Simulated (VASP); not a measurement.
# Fe2B (P4/mmm) in VASP: single point with PBEsol

Aim: the single point of Fe2B with PBEsol.

Program: VASP 6.6.1. These are calculated values, not measurements. Logs are shortened: lines on timing, memory, paths and dates and some standing lists are left out, and cuts for length are marked.

## (1) The cell of the first run

It takes space group P4/mmm (No. 123, tetragonal). The conventional cell has a = 3.377 Å, b = 3.377 Å, c = 2.406 Å, α = 90.00°, β = 90.00°, γ = 90.00°. Within 2.7 Å of Fe (site symmetry mmm) lie 4 B at 2.07 Å and 6 Fe at 2.39 to 2.41 Å. Within 2.7 Å of B (site symmetry 4/mmm) lie 8 Fe at 2.07 Å and 2 B at 2.41 Å.

## (2) Single point, PBEsol, collinear spin, ferromagnetic start (9.14 Å³/atom)

Input file INCAR:

```
ALGO     = Normal         # electronic algorithm
EDIFF    = 1E-7           # SCF threshold, eV
ENCUT    = 520            # plane-wave cutoff, eV
GGA      = PS             # functional
ISIF     = 2              # what is computed and relaxed
ISMEAR   = 0              # smearing method
ISPIN    = 2              # spin polarisation
LASPH    = T              # aspherical terms in the spheres
LCHARG   = T              # write CHGCAR
LELF     = T              # ELF
LMAXMIX  = 4              # l up to which the mixer works
LORBIT   = 11             # projections on sites
LREAL    = F              # projectors in reciprocal space
LVHAR    = T            
LWAVE    = F              # write WAVECAR
MAGMOM   = 2.04 2.04 2.04 2.04 -0.12 -0.12 # initial moments
NBANDS   = 32             # bands
NELM     = 150            # most SCF steps
PREC     = Accurate       # precision mode
SIGMA    = 0.1            # smearing width, eV
```

Input file KPOINTS:

```
k-points
0
Gamma
  10 10 10
```

Input file POSCAR:

```
Fe2B
1.0
   -2.3877396598      2.3877396598      2.4058736874
    2.3877396598     -2.3877396598      2.4058736874
    2.3877396598      2.3877396598     -2.4058736874
Fe B
4 2
Direct
    0.4999916563      0.4999916563      0.5000000000
    0.5000083437      1.0000083437      0.0000000000
   -0.0000083437     -0.0000083437      0.5000000000
    1.0000083437      0.5000083437      0.0000000000
    0.0000000000      0.0000000000      0.0000000000
    0.5000000000      0.5000000000      0.0000000000
```

Potentials or basis: VASP PAW PBE potentials, release 64 (Fe, B).

The run is started by

```
cat potpaw_PBE.64/Fe/POTCAR potpaw_PBE.64/B/POTCAR > POTCAR
mpirun -np 1 vasp_std > vasp.out
```

OUTCAR:

```text
EDIFF = 1E-7
   ENCUT = 520
   GGA = PS
   ISIF = 2
   ISMEAR = 0
   ISPIN = 2
   LASPH = T
   LORBIT = 11
   LREAL = F
   NELM = 150
   PREC = Accurate

 ion  position               nearest neighbor table
   1  0.500  0.500  0.500-   6 2.07   5 2.07   5 2.07   6 2.07   2 2.39   4 2.39   2 2.39   4 2.39
                             3 2.41   3 2.41
   2  0.500  0.000  0.000-   5 2.07   6 2.07   6 2.07   5 2.07   1 2.39   1 2.39   3 2.39   3 2.39
                             4 2.41   4 2.41
   3  1.000  1.000  0.500-   5 2.07   6 2.07   5 2.07   6 2.07   2 2.39   4 2.39   4 2.39   2 2.39
                             1 2.41   1 2.41
   4  0.000  0.500  0.000-   5 2.07   6 2.07   5 2.07   6 2.07   1 2.39   3 2.39   3 2.39   1 2.39
                             2 2.41   2 2.41
   5  0.000  0.000  0.000-   1 2.07   2 2.07   4 2.07   3 2.07   3 2.07   2 2.07   4 2.07   1 2.07

   6  0.500  0.500  0.000-   2 2.07   3 2.07   4 2.07   1 2.07   2 2.07   1 2.07   4 2.07   3 2.07

  LATTYP: Found a body centered tetragonal cell.
 ALAT       =     4.7754793196
 C/A-ratio  =     1.0075946419

  Lattice vectors:

 A1 = (  -2.3877396598,   2.3877396598,   2.4058736874)
 A2 = (   2.3877396598,  -2.3877396598,   2.4058736874)
 A3 = (   2.3877396598,   2.3877396598,  -2.4058736874)

Analysis of symmetry for initial positions (statically):
=====================================================================
 Subroutine PRICEL returns following result:

  LATTYP: Found a simple tetragonal cell.
 ALAT       =     3.3767738103
 C/A-ratio  =     0.7124770040
[... 12 lines left out ...]
 Subroutine GETGRP returns: Found  8 space group operations
 (whereof  8 operations were pure point group operations)
 out of a pool of 16 trial point group operations.

The static configuration has the point symmetry D_2d.

Analysis of symmetry for dynamics (positions and initial velocities):
=====================================================================
 Subroutine PRICEL returns following result:

  LATTYP: Found a simple tetragonal cell.
 ALAT       =     3.3767738103
 C/A-ratio  =     0.7124770040
[... 12 lines left out ...]
 Subroutine GETGRP returns: Found  8 space group operations
 (whereof  8 operations were pure point group operations)
 out of a pool of 16 trial point group operations.

The dynamic configuration has the point symmetry D_2d.

Analysis of structural, dynamic, and magnetic symmetry:
=====================================================================
 Subroutine PRICEL returns following result:

  LATTYP: Found a simple tetragonal cell.
 ALAT       =     3.3767738103
 C/A-ratio  =     0.7124770040
[... 12 lines left out ...]
 Subroutine GETGRP returns: Found  8 space group operations
 (whereof  8 operations were pure point group operations)
 out of a pool of 16 trial point group operations.

The overall configuration has the point symmetry D_2d.

 Subroutine INISYM returns: Found  8 space group operations
 (whereof  8 operations are pure point group operations),
 and found     2 'primitive' translations

----------------------------------------------------------------------------------------

                                     Primitive cell

  volume of cell :      27.4332

  direct lattice vectors                    reciprocal lattice vectors
     2.387739660 -2.387739660  0.000000000     0.209403064 -0.209403064  0.000000000
     2.387739660  2.387739660  0.000000000     0.209403064  0.209403064  0.000000000
     0.000000000  0.000000000  2.405873687     0.000000000  0.000000000  0.415649419

  length of vectors
     3.376773810  3.376773810  2.405873687     0.296140653  0.296140653  0.415649419

  position of ions in fractional coordinates (direct lattice)
     0.000000000  0.500000000  0.499983313
     0.500000000  0.000000000  0.500016687
     0.000000000  0.000000000  0.000000000

  ion indices of the primitive-cell ions
   primitive index   ion index
                 1           1
                 2           2
                 3           6

----------------------------------------------------------------------------------------

 KPOINTS: k-points

Automatic generation of k-mesh.
[... 46 lines left out ...]
  0.400000  0.300000  0.000000     16.000000
 [... further k-points ...]
   k-points           NKPTS =    102   k-points in BZ     NKDIM =    102   number of bands    NBANDS=     32
   number of dos      NEDOS =    301   number of ions     NIONS =      6
   total plane-waves  NPLWV =  32768
   dimension x,y,z NGX =    32 NGY =   32 NGZ =   32
   dimension x,y,z NGXF=    64 NGYF=   64 NGZF=   64
   ions per type =               4   2
   NGX,Y,Z   is equivalent  to a cutoff of  12.83, 12.83, 12.83 a.u.
   NGXF,Y,Z  is equivalent  to a cutoff of  25.66, 25.66, 25.66 a.u.
 SYSTEM =  unknown system
   PREC   = accura    normal or accurate (medium, high low for compatibility)
   ISTART =      0    job   : 0-new  1-cont  2-samecut
   ICHARG =      2    charge: 1-file 2-atom 10-const
   ISPIN  =      2    spin polarized calculation?
   LNONCOLLINEAR =      F non collinear calculations
   LSORBIT =      F    spin-orbit coupling
   LASPH  =      T    aspherical Exc in radial PAW
   ENCUT  =  520.0 eV  38.22 Ry    6.18 a.u.   7.71  7.71  7.71*2*pi/ulx,y,z
   NELM   =    150;   NELMIN=  2; NELMDL= -5     # of ELM steps
   EDIFF  = 0.1E-06   stopping-criterion for ELM
   LREAL  =      F    real-space projection
   EDIFFG = 0.1E-05   stopping-criterion for IOM
   NSW    =      0    number of steps for IOM
   IBRION =     -1    ionic relax: 0-MD 1-quasi-New 2-CG
   NFREE  =      0    steps in history (QN), initial steepest desc. (CG)
   ISIF   =      2    stress and relaxation
   ISYM   =      2    0-nonsym 1-usesym 2-fastsym
   POTIM  = 0.5000    time-step for ionic-motion
   TEBEG  =    0.0;   TEEND  =   0.0 temperature during run
   PSTRESS=    0.0 pullay stress
   NELECT =      38.0000    total number of electrons
   NUPDOWN=      -1.0000    fix difference up-down
   EMIN   =  10.00;   EMAX   =-10.00  energy-range for DOS
   EFERMI =   0.00;   METHOD = LEGACY
   ISMEAR =     0;   SIGMA  =   0.10  broadening in eV -4-tet -1-fermi 0-gaus
   EFERMI_NEDOS =   21; number of points for ismear=-14 and -15
   IALGO  =     38    algorithm
   IMIX   =      4    mixing-type and parameters
     AMIX     =   0.40;   BMIX     =  1.00
     AMIX_MAG =   1.60;   BMIX_MAG =  1.00
  volume/ion in A,a.u.               =       9.14        61.71
  Fermi-wavevector in a.u.,A,eV,Ry     =   1.448440  2.737154 28.544721  2.097978
  Thomas-Fermi vector in A             =   2.566280
   LORBIT       =     11    0 simple, 1 ext, 2 COOP (PROOUT), +10 PAW based schemes
   GGA     = PS    functional components
   LHFCALC =     F    Hartree Fock is set to
   AEXX    =    0.0000 exact exchange contribution
   IVDW    =     0    specifies the selected vdW correction
   LEPSILON=     F    determine dielectric tensor
   LRPA    =     F    only Hartree local field effects (RPA)
 spin polarized calculation
 Gauss-broadening in eV      SIGMA  =   0.10
  energy-cutoff  :      520.00
  volume of cell :       54.87
 maximum number of plane-waves:      1492
   NGX = 15   NGY = 15   NGZ = 15

 number of electron      38.0000021 magnetization       7.1789825

 Free energy of the ion-electron system (eV)
  ---------------------------------------------------
  ext. energy  EPLUGINS =         0.00000000
  ---------------------------------------------------
  free energy    TOTEN  =       -49.29105794 eV

  energy without entropy =      -49.26764597  energy(sigma->0) =      -49.27935196

 E-fermi :   6.8081     XC(G=0): -13.3366

 val. band max:        6.8042458741   @ k =  -0.2000   0.4000   0.1000
 cond. band min:       6.8123309150   @ k =  -0.4000   0.5000   0.4000
 fundamental gap:      0.0080850409
 Fermi energy:         6.8081204469

 spin component 1

 k-point     1 :       0.0000    0.0000    0.0000
  band No.  band energies     occupation
      1      -5.3145      1.00000
      2      -1.4414      1.00000
      3       1.1511      1.00000
      4       1.6379      1.00000
      5       2.4947      1.00000
      6       2.5794      1.00000
[... 805 lines left out ...]
     30      14.0030      0.00000
     31      17.0273      0.00000

 [... further k-points ...]

 spin component 2

 k-point     1 :       0.0000    0.0000    0.0000
  band No.  band energies     occupation
      1      -5.1505      1.00000
      2      -0.8620      1.00000
      3       2.2613      1.00000
      4       2.8485      1.00000
      5       3.1876      1.00000
      6       3.6804      1.00000
[... 805 lines left out ...]
     30      14.7004      0.00000
     31      17.4662      0.00000

 [... further k-points ...]

 [bands above 31 left out]

------------------------ aborting loop because EDIFF is reached ----------------------------------------

  FORCE on cell =-STRESS in cart. coord.  units (eV):
  Direction    XX          YY          ZZ          XY          YZ          ZX
  --------------------------------------------------------------------------------------
  -------------------------------------------------------------------------------------
  Total        5.6114041      5.6114041      5.5696672     -0.0000000      0.0000000      0.0000000
  in kB      163.8609129    163.8609129    162.6421348     -0.0000000      0.0000000      0.0000000
  external PRESSURE =     163.4546536 kB  Pullay stress =       0.0000000 kB

 VOLUME and BASIS-vectors are now :
 -----------------------------------------------------------------------------
  energy-cutoff  :      520.00
  volume of cell :       54.87
      direct lattice vectors                 reciprocal lattice vectors
    -2.387739660  2.387739660  2.405873687     0.000000000  0.209403064  0.207824709
     2.387739660 -2.387739660  2.405873687     0.209403064  0.000000000  0.207824709
     2.387739660  2.387739660 -2.405873687     0.209403064  0.209403064  0.000000000

 POSITION                                       TOTAL-FORCE (eV/Angst)
 -----------------------------------------------------------------------------------
      1.19387      1.19387      1.20290         0.000000      0.000000      0.000116
     -1.19387      1.19387      1.20298        -0.000000     -0.000000     -0.000116
      1.19387      1.19387      3.60877         0.000000      0.000000      0.000116
      1.19387     -1.19387      1.20298         0.000000      0.000000     -0.000116
      0.00000      0.00000      0.00000        -0.000000     -0.000000     -0.000000
      0.00000      0.00000      2.40587        -0.000000     -0.000000     -0.000000
 -----------------------------------------------------------------------------------
    total drift:                               -0.000000     -0.000000     -0.000000

  FREE ENERGIE OF THE ION-ELECTRON SYSTEM (eV)
  ---------------------------------------------------
  free  energy   TOTEN  =       -49.2910579416 eV

  energy  without entropy=      -49.2676459690  energy(sigma->0) =      -49.27935196

 total charge

# of ion       s       p       d       tot
------------------------------------------
    1        0.526   0.698   6.441   7.665
    2        0.526   0.698   6.441   7.665
    3        0.526   0.698   6.441   7.665
    4        0.526   0.698   6.441   7.665
    5        0.727   1.230   0.000   1.957
    6        0.727   1.230   0.000   1.957
--------------------------------------------------
tot          3.557   5.254  25.763  34.575

 magnetization (x)

# of ion       s       p       d       tot
------------------------------------------
    1        0.013   0.017   1.787   1.817
    2        0.013   0.017   1.787   1.817
    3        0.013   0.017   1.787   1.817
    4        0.013   0.017   1.787   1.817
    5       -0.019  -0.083   0.000  -0.101
    6       -0.019  -0.083   0.000  -0.101
--------------------------------------------------
tot          0.014  -0.095   7.148   7.066
```

It took 3 min on 1 thread of AMD EPYC 9R45 (Zen 5), shared host; peak memory 0.35 GiB.

What came out:

```yaml
Free_energy: -49.2911 eV
Pressure: 16.3 GPa
Net_moment: 7.18 μB per cell
Site_moments: Fe +1.82; B -0.10 μB
Valence_electrons_inside_the_program's_atomic_spheres: Fe 7.67; B 1.96
```

Stress tensor (GPa, compression positive):
```
16.39  0.00  0.00
 0.00 16.39  0.00
 0.00  0.00 16.26
```

Levels at points of the mesh, in eV from the Fermi level:
Spin up:
| k point | band 21 | band 22 | band 23 | band 24 | band 25 | band 26 |
| --- | --- | --- | --- | --- | --- | --- |
| (0.00, 0.00, 0.00) | -0.76 | -0.76 | -0.70 | 0.55 | 0.55 | 0.58 |
| (0.50, 0.00, 0.00) | -1.13 | -1.13 | 0.81 | 0.81 | 2.37 | 2.37 |
| (0.50, 0.50, 0.00) | -1.20 | -1.05 | 0.57 | 1.21 | 1.63 | 2.44 |
| (0.50, 0.50, 0.50) | -0.57 | 0.61 | 0.65 | 1.95 | 2.09 | 2.09 |
Spin down:
| k point | band 11 | band 12 | band 13 | band 14 | band 15 | band 16 | band 17 | band 18 | band 19 | band 20 |
| --- | --- | --- | --- | --- | --- | --- | --- | --- | --- | --- |
| (0.00, 0.00, 0.00) | -1.24 | -1.24 | -0.98 | -0.98 | -0.20 | 0.07 | 0.07 | 0.25 | 0.25 | 0.77 |
| (0.50, 0.00, 0.00) | -1.89 | -1.89 | -0.76 | -0.76 | -0.12 | -0.12 | 0.15 | 0.15 | 0.67 | 0.67 |
| (0.50, 0.50, 0.00) | -1.26 | -1.03 | -0.93 | -0.82 | -0.68 | -0.55 | -0.08 | 0.31 | 0.38 | 0.67 |
| (0.50, 0.50, 0.50) | -2.42 | -1.70 | -1.44 | -0.27 | -0.27 | -0.04 | -0.04 | 0.37 | 1.25 | 1.59 |

Caveat: the cell stands under pressure; the PAW data sets were made with another functional, which shifts forces and pressure a little.
